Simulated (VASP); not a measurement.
# B17N15 (a cell with a defect) in VASP: electric field gradients with HSE06

Aim: the electric field gradients of B17N15 (a cell with a defect) with HSE06.

Everything below comes from runs of VASP 6.6.1. Logs are shortened: lines on timing, memory, paths and dates and some standing lists are left out, and cuts for length are marked.

## 1. The cell of the first run

The cell holds a defect, 32 atoms: a = 6.277 Å, b = 6.277 Å, c = 6.277 Å, α = 109.47°, β = 109.47°, γ = 109.47°.

## 2. Electric field gradients, HSE06, collinear spin

POSCAR reads:

```
B17N15
1.0
   -3.6241103844      3.6241103844     -3.6241103844
    3.6241103844      3.6241103844      3.6241103844
    3.6241103844     -3.6241103844     -3.6241103844
B N
17 15
Direct
    0.0047798630      0.0048259076      0.0041858986
   -0.0023925775      0.2472113957      0.7518946199
   -0.0024421445      0.5009510122      0.4983288086
    0.0049627340      0.7532554470      0.2559752793
    0.2514014212     -0.0003677035      0.7493737955
    0.2295252502      0.2550150827      0.5056166496
    0.2512526737      0.4984621572      0.2506067205
    0.2560375930      0.7552397735      0.0063371416
    0.5048365604     -0.0135901382      0.5128941255
    0.5043299385      0.2617917650      0.2372100798
    0.4989052786      0.5030847325     -0.0006397860
    0.4989184688      0.7483599946      0.7541695093
    0.7470168832      0.0014239838      0.2525416403
    0.7511039476      0.2471755145     -0.0006187052
    0.7888739497      0.5384934561      0.7895484999
    0.7512421040      0.7483467146      0.4982971790
    0.4734489468      0.2116188858      0.4631541654
   -0.0001525651     -0.0011713534      0.2498757999
    0.0004320737      0.2487828865      0.0005510474
   -0.0030692636      0.4972804432      0.7483370239
    0.0004748342      0.7494994342      0.4998800023
    0.2474798668     -0.0023344586     -0.0036204574
    0.2492440742      0.2509446057      0.7528579036
    0.2489410791      0.5019576240      0.5019326559
    0.2473959474      0.7451503542      0.2486251757
    0.5014008190     -0.0058767406      0.7564583979
    0.5013389315      0.5053565729      0.2452523971
    0.5001312884      0.7503270528      0.0014000407
    0.7540759995     -0.0027451097      0.5029433297
    0.7538405253      0.2518673451      0.2486450745
    0.7480616628      0.4975855794     -0.0028866530
    0.7480992414      0.7460280315      0.7486684363
```

INCAR.step1 reads:

```
  PREC = Accurate
  ENCUT = 520
  ISMEAR = -1
  SIGMA = 0.01
  LREAL = F
  LASPH = T
  NELM = 200
  ALGO = Normal
  ISIF = 2
  LWAVE = T
  LCHARG = F
  ISPIN = 2
  MAGMOM = 0 0.01 0.01 0 0 0.1 0 0 0.02 0.02 0 0 0.01 0 0 0 0.19 0.03 0.01 0.01 0.01 0.01 0.03 0.03 0.01 0 0 0.01 0.03 0.04 0 0
  LORBIT = 11
  NUPDOWN = 1.0
  GGA = PE
  EDIFF = 1E-5
  NELECT = 125.0
  NBANDS = 89
  GGA_COMPAT = F
```

INCAR.step2 reads:

```
  PREC = Accurate
  ENCUT = 520
  EDIFF = 1E-8
  ISMEAR = -1
  SIGMA = 0.01
  LREAL = F
  LASPH = T
  NELM = 200
  ALGO = Normal
  ISIF = 2
  LWAVE = F
  LCHARG = F
  ISPIN = 2
  MAGMOM = 0 0.01 0.01 0 0 0.1 0 0 0.02 0.02 0 0 0.01 0 0 0 0.19 0.03 0.01 0.01 0.01 0.01 0.03 0.03 0.01 0 0 0.01 0.03 0.04 0 0
  LORBIT = 11
  NUPDOWN = 1.0
  GGA = PE
  LHFCALC = T
  HFSCREEN = 0.2079
  PRECFOCK = Fast
  LEFG = T
  ISTART = 1
  NELECT = 125.0
  NBANDS = 89
  GGA_COMPAT = F
```

KPOINTS reads:

```
Automatic mesh
0
Gamma
  1 1 1
  0.25 0.25 0.25
```

Potentials or basis: VASP PAW PBE potentials, release 64 (B, N).

Started as:

```bash
$ cat potpaw_PBE.64/B/POTCAR potpaw_PBE.64/N/POTCAR > POTCAR
$ cp INCAR.step1 INCAR
$ mpirun -np 1 vasp_std > vasp.out
$ cp INCAR.step2 INCAR
$ mpirun -np 1 vasp_std > vasp.out
```

OUTCAR:

```text
PREC = Accurate
   ENCUT = 520
   EDIFF = 1E-8
   ISMEAR = -1
   LREAL = F
   LASPH = T
   NELM = 200
   ISIF = 2
   ISPIN = 2
   LORBIT = 11
   NUPDOWN = 1.0
   GGA = PE
   LHFCALC = T
   HFSCREEN = 0.2079
   PRECFOCK = Fast
   ISTART = 1
   NELECT = 125.0

 ion  position               nearest neighbor table
   1  0.005  0.005  0.004-  19 1.55  22 1.56  18 1.57  32 1.61
   2  0.998  0.247  0.752-  19 1.55  29 1.55  23 1.57  20 1.58
   3  0.998  0.501  0.498-  21 1.55  30 1.55  24 1.57  20 1.58
   4  0.005  0.753  0.256-  21 1.55  25 1.55  18 1.57  31 1.61
   5  0.251  1.000  0.749-  22 1.56  26 1.57  21 1.57  23 1.58
   6  0.230  0.255  0.506-  24 1.52  23 1.52  18 1.56  17 1.73
[... 24 lines left out ...]
  31  0.748  0.498  0.997-  15 1.49  11 1.58  14 1.58   4 1.61
  32  0.748  0.746  0.749-  15 1.49  12 1.58  16 1.58   1 1.61

  LATTYP: Found a body centered cubic cell.
 ALAT       =     7.2482207688

  Lattice vectors:

 A1 = (  -3.6241103844,   3.6241103844,  -3.6241103844)
 A2 = (   3.6241103844,   3.6241103844,   3.6241103844)
 A3 = (   3.6241103844,  -3.6241103844,  -3.6241103844)

Analysis of symmetry for initial positions (statically):
=====================================================================
 Subroutine PRICEL returns:
 Original cell was already a primitive cell.

 Routine SETGRP: Setting up the symmetry group for a
 body centered cubic supercell.

 Subroutine GETGRP returns: Found  1 space group operations
 (whereof  1 operations were pure point group operations)
 out of a pool of 48 trial point group operations.

The static configuration has the point symmetry C_1 .

Analysis of symmetry for dynamics (positions and initial velocities):
=====================================================================
 Subroutine PRICEL returns:
 Original cell was already a primitive cell.

 Routine SETGRP: Setting up the symmetry group for a
 body centered cubic supercell.

 Subroutine GETGRP returns: Found  1 space group operations
 (whereof  1 operations were pure point group operations)
 out of a pool of 48 trial point group operations.

The dynamic configuration has the point symmetry C_1 .

Analysis of structural, dynamic, and magnetic symmetry:
=====================================================================
 Subroutine PRICEL returns:
 Original cell was already a primitive cell.

 Routine SETGRP: Setting up the symmetry group for a
 body centered cubic supercell.

 Subroutine GETGRP returns: Found  1 space group operations
 (whereof  1 operations were pure point group operations)
 out of a pool of 48 trial point group operations.

The overall configuration has the point symmetry C_1 .

 Subroutine INISYM returns: Found  1 space group operations
 (whereof  1 operations are pure point group operations),
 and found     1 'primitive' translations

----------------------------------------------------------------------------------------

                                     Primitive cell

  volume of cell :     190.3988

  direct lattice vectors                    reciprocal lattice vectors
    -3.624110384  3.624110384 -3.624110384     0.000000000  0.137964893 -0.137964893
     3.624110384  3.624110384  3.624110384     0.137964893  0.137964893  0.000000000
     3.624110384 -3.624110384 -3.624110384     0.137964893  0.000000000 -0.137964893

  length of vectors
     6.277143318  6.277143318  6.277143318     0.195111822  0.195111822  0.195111822

  position of ions in fractional coordinates (direct lattice)
     0.004779863  0.004825908  0.004185899
     0.997607423  0.247211396  0.751894620
     0.997557855  0.500951012  0.498328809
     0.004962734  0.753255447  0.255975279
     0.251401421  0.999632297  0.749373795
[... 153 lines left out ...]
 NGX is ok and might be reduce to    48
  NGX = 24; NGY = 24; NGZ = 24

 number of electron     125.0000013 magnetization       1.0000000

 Free energy of the ion-electron system (eV)
  ---------------------------------------------------
  ext. energy  EPLUGINS =         0.00000000
  ---------------------------------------------------
  free energy    TOTEN  =      -322.39382949 eV

  energy without entropy =     -322.39382949  energy(sigma->0) =     -322.39382949

 E-fermi :   7.3016     XC(G=0): -10.4097

 val. band max:        6.9679803582   @ k =   0.2500   0.2500   0.2500
 cond. band min:       9.0227318069   @ k =   0.2500   0.2500   0.2500
 fundamental gap:      2.0547514487
 Fermi energy:         7.1744801760

 spin component 1

 k-point     1 :       0.2500    0.2500    0.2500
  band No.  band energies     occupation
      1     -14.2320      1.00000
      2     -14.1315      1.00000
      3     -14.0788      1.00000
      4     -13.5538      1.00000
      5     -10.9234      1.00000
      6     -10.9028      1.00000
[... 66 lines left out ...]
     73      15.6748      0.00000
     74      15.9387      0.00000
 Fermi energy:         7.3015770307

 spin component 2

 k-point     1 :       0.2500    0.2500    0.2500
  band No.  band energies     occupation
      1     -14.2125      1.00000
      2     -14.0815      1.00000
      3     -14.0521      1.00000
      4     -13.4961      1.00000
      5     -10.9054      1.00000
      6     -10.8873      1.00000
[... 66 lines left out ...]
     73      15.6904      0.00000
     74      16.0173      0.00000
 [bands above 74 left out]

------------------------ aborting loop because EDIFF is reached ----------------------------------------

  FORCE on cell =-STRESS in cart. coord.  units (eV):
  Direction    XX          YY          ZZ          XY          YZ          ZX
  --------------------------------------------------------------------------------------
  -------------------------------------------------------------------------------------
  Total      -12.6462145     -9.3581777     -9.1543688     -0.8129496      4.7317749      1.1010270
  in kB     -106.4159884    -78.7476549    -77.0326335     -6.8408479     39.8171727      9.2649766
  external PRESSURE =     -87.3987589 kB  Pullay stress =       0.0000000 kB

 VOLUME and BASIS-vectors are now :
 -----------------------------------------------------------------------------
  energy-cutoff  :      520.00
  volume of cell :      190.40
      direct lattice vectors                 reciprocal lattice vectors
    -3.624110384  3.624110384 -3.624110384     0.000000000  0.137964893 -0.137964893
     3.624110384  3.624110384  3.624110384     0.137964893  0.137964893  0.000000000
     3.624110384 -3.624110384 -3.624110384     0.137964893  0.000000000 -0.137964893

 POSITION                                       TOTAL-FORCE (eV/Angst)
 -----------------------------------------------------------------------------------
      0.01534      0.01964     -0.01500        -0.007685      0.018549      0.016951
      0.00543      1.78641     -5.44447        -0.022773     -0.010046     -0.034744
      0.00624      3.62476     -3.60576        -0.020757      0.035593      0.006337
      3.63958      1.82018      1.78421        -0.009295     -0.029933     -0.014432
      5.42748      1.81807     -0.00414        -0.020365     -0.062079     -0.019169
      1.92479     -0.07638     -1.74003         0.280458     -0.260480      0.248365
[... 24 lines left out ...]
      2.70590      0.90071     -4.52140        -0.086073      0.057716      0.098466
      2.70575      2.70163     -2.72076        -0.081664     -0.100415     -0.054300
 -----------------------------------------------------------------------------------
    total drift:                                0.000262      0.000828      0.000216

  FREE ENERGIE OF THE ION-ELECTRON SYSTEM (eV)
  ---------------------------------------------------
  free  energy   TOTEN  =      -322.3938294863 eV

  energy  without entropy=     -322.3938294863  energy(sigma->0) =     -322.39382949

 Electric field gradients (V/A^2)
---------------------------------------------------------------------
 ion       V_xx      V_yy      V_zz      V_xy      V_xz      V_yz
---------------------------------------------------------------------
   1       0.222     0.679    -0.901     3.194    -4.671    -3.353
   2       0.074     0.802    -0.876    -0.108     2.912     0.523
   3       0.105    -0.901     0.796    -2.880     0.003     0.532
   4       0.207    -0.898     0.691     4.727    -3.286    -3.354
   5       0.779    -0.930     0.151     0.358    -1.395     0.556
   6      -0.799     0.440     0.359    -2.263     1.991    -7.378
[... 24 lines left out ...]
  31      -0.199     0.990    -0.792     4.696   -13.429    -3.545
  32      -0.234    -0.793     1.026    13.299    -4.720    -3.658
---------------------------------------------------------------------

 Electric field gradients after diagonalization (V/A^2)
 (convention: |V_zz| > |V_xx| > |V_yy|)
----------------------------------------------------------------------
 ion       V_xx      V_yy      V_zz     asymmetry (V_yy - V_xx)/ V_zz
----------------------------------------------------------------------
   1      -5.088    -2.407     7.495       0.358
   2       2.587     0.817    -3.404       0.520
   3       2.592     0.771    -3.362       0.542
   4      -5.134    -2.461     7.596       0.352
   5      -1.606    -0.290     1.896       0.694
   6      -6.985    -1.743     8.728       0.601
[... 24 lines left out ...]
  31     -13.968    -1.349    15.317       0.824
  32     -13.850    -1.413    15.263       0.815
----------------------------------------------------------------------

           NMR quadrupolar parameters

 Cq : quadrupolar parameter    Cq=e*Q*V_zz/h
 eta: asymmetry parameters     (V_yy - V_xx)/ V_zz
 Q  : nuclear electric quadrupole moment in mb (millibarn)
----------------------------------------------------------------------
 ion       Cq(MHz)       eta       Q (mb)
----------------------------------------------------------------------
   1       0.018       0.358       1.000
   2      -0.008       0.520       1.000
   3      -0.008       0.542       1.000
   4       0.018       0.352       1.000
   5       0.005       0.694       1.000
   6       0.021       0.601       1.000
[... 24 lines left out ...]
  31       0.037       0.824       1.000
  32       0.037       0.815       1.000
----------------------------------------------------------------------

 total charge

# of ion       s       p       d       tot
------------------------------------------
    1        0.673   1.322   0.000   1.996
    2        0.674   1.339   0.000   2.013
    3        0.675   1.341   0.000   2.015
    4        0.673   1.322   0.000   1.995
    5        0.670   1.325   0.000   1.995
    6        0.701   1.366   0.000   2.067
[... 24 lines left out ...]
   31        1.218   2.749   0.000   3.968
   32        1.218   2.750   0.000   3.968
--------------------------------------------------
tot         29.993  64.247   0.000  94.241

 magnetization (x)

# of ion       s       p       d       tot
------------------------------------------
    1       -0.000  -0.001   0.000  -0.002
    2        0.001   0.010   0.000   0.010
    3        0.001   0.010   0.000   0.010
    4       -0.000  -0.001   0.000  -0.002
    5       -0.000   0.002   0.000   0.002
    6        0.018   0.160   0.000   0.178
[... 24 lines left out ...]
   31       -0.000   0.000   0.000   0.000
   32       -0.000  -0.000   0.000  -0.000
--------------------------------------------------
tot          0.051   0.760   0.000   0.811
```

It took 4.4 min on 1 thread of Intel Xeon 6975P-C (Granite Rapids), shared host; peak memory 0.52 GiB.

Results:

```
Free energy                                           : -322.3938 eV
Largest force                                         : 0.676 eV/Å
Net moment                                            : 1.00 μB per cell
Site moments                                          : B -0.00, +0.01, +0.00, +0.18, +0.03, +0.04, -0.01, +0.29 (each value once); N +0.04, +0.01, +0.03, +0.00, -0.00 (each value once) μB
Largest electric field gradient by atom               : B +7.5, -3.4, +7.6, +1.9, +8.7, +1.8, +8.4, -16.4, -15.5, +3.9, +4.0, +5.6, +2.9, +36.5, +3.0, -58.3 (each value once); N +16.0, +4.9, +15.8, +5.1, +12.7, +5.7, +5.8, -9.6, -11.2, +4.2, +4.1, +15.3 (each value once) V/Å²
Valence electrons inside the program's atomic spheres : B 2.00, 2.01, 2.02, 2.07, 1.98, 2.13, 2.04, 2.05, 2.10 (each value once); N 3.95, 3.99, 3.96, 3.98, 4.01, 4.00, 3.97 (each value once)
```

Forces in eV/Å, atoms in the order of the input:
```
B   -0.008  0.019  0.017
B   -0.023 -0.010 -0.035
B   -0.021  0.036  0.006
B   -0.009 -0.030 -0.014
B   -0.020 -0.062 -0.019
B    0.280 -0.260  0.248
B   -0.021  0.010  0.048
B   -0.043 -0.004  0.004
B   -0.086 -0.129 -0.167
B   -0.075  0.161  0.111
B    0.038 -0.009  0.005
B    0.034 -0.010  0.015
B   -0.057  0.002 -0.011
B   -0.027 -0.023 -0.053
B    0.359  0.405 -0.405
B   -0.030  0.052  0.022
B   -0.345 -0.128  0.145
N    0.042  0.084 -0.069
N   -0.015 -0.004  0.005
N    0.066 -0.101  0.097
N   -0.014 -0.001  0.007
N    0.064  0.042 -0.033
N   -0.025  0.058  0.052
N   -0.037 -0.037 -0.065
N    0.062  0.047 -0.044
N   -0.009  0.023  0.014
N   -0.012 -0.017 -0.016
N    0.007 -0.007  0.004
N    0.052 -0.045  0.028
N    0.040 -0.016  0.058
N   -0.086  0.058  0.098
N   -0.082 -0.100 -0.054
```

Electric field gradients, principal values (V/Å²):
```
atom    least   middle  greatest (by size)
 1 B   -2.407   -5.088               7.495
 2 B    0.817    2.587              -3.404
 3 B    0.771    2.592              -3.362
 4 B   -2.461   -5.134               7.596
 5 B   -0.290   -1.606               1.896
 6 B   -1.743   -6.985               8.728
 7 B   -0.242   -1.509               1.751
 8 B   -3.874   -4.565               8.439
 9 B    3.908   12.485             -16.393
10 B    3.550   11.975             -15.524
11 B   -1.035   -2.905               3.939
12 B   -0.959   -3.028               3.987
13 B   -2.214   -3.408               5.622
14 B   -0.697   -2.219               2.917
15 B  -17.601  -18.886              36.487
16 B   -0.782   -2.240               3.022
17 B    1.206   57.136             -58.342
18 N   -3.964  -12.029              15.994
19 N   -0.853   -4.035               4.888
20 N   -0.750  -15.045              15.795
21 N   -0.616   -4.493               5.109
22 N   -5.057   -7.683              12.740
23 N   -0.309   -5.396               5.706
24 N   -0.688   -5.067               5.755
25 N   -5.192   -7.492              12.684
26 N    2.884    6.734              -9.618
27 N    2.820    6.788              -9.608
28 N    2.319    8.869             -11.188
29 N   -1.287   -2.904               4.191
30 N   -0.762   -3.349               4.111
31 N   -1.349  -13.968              15.317
32 N   -1.413  -13.850              15.263
```

Caveat: the k points lie up to 1.23 Å⁻¹ apart; the cell carries a net charge on a neutralising background, which shifts energy and pressure; the cell is charged against a uniform background, so pressure and absolute levels hang on convention; without QUAD_EFG the Cq values of the log hold for a quadrupole moment of 1 mb, not for the nuclei; the PAW data sets were made with another functional, which shifts forces and pressure a little; the total moment is fixed, so each spin has its own Fermi level.
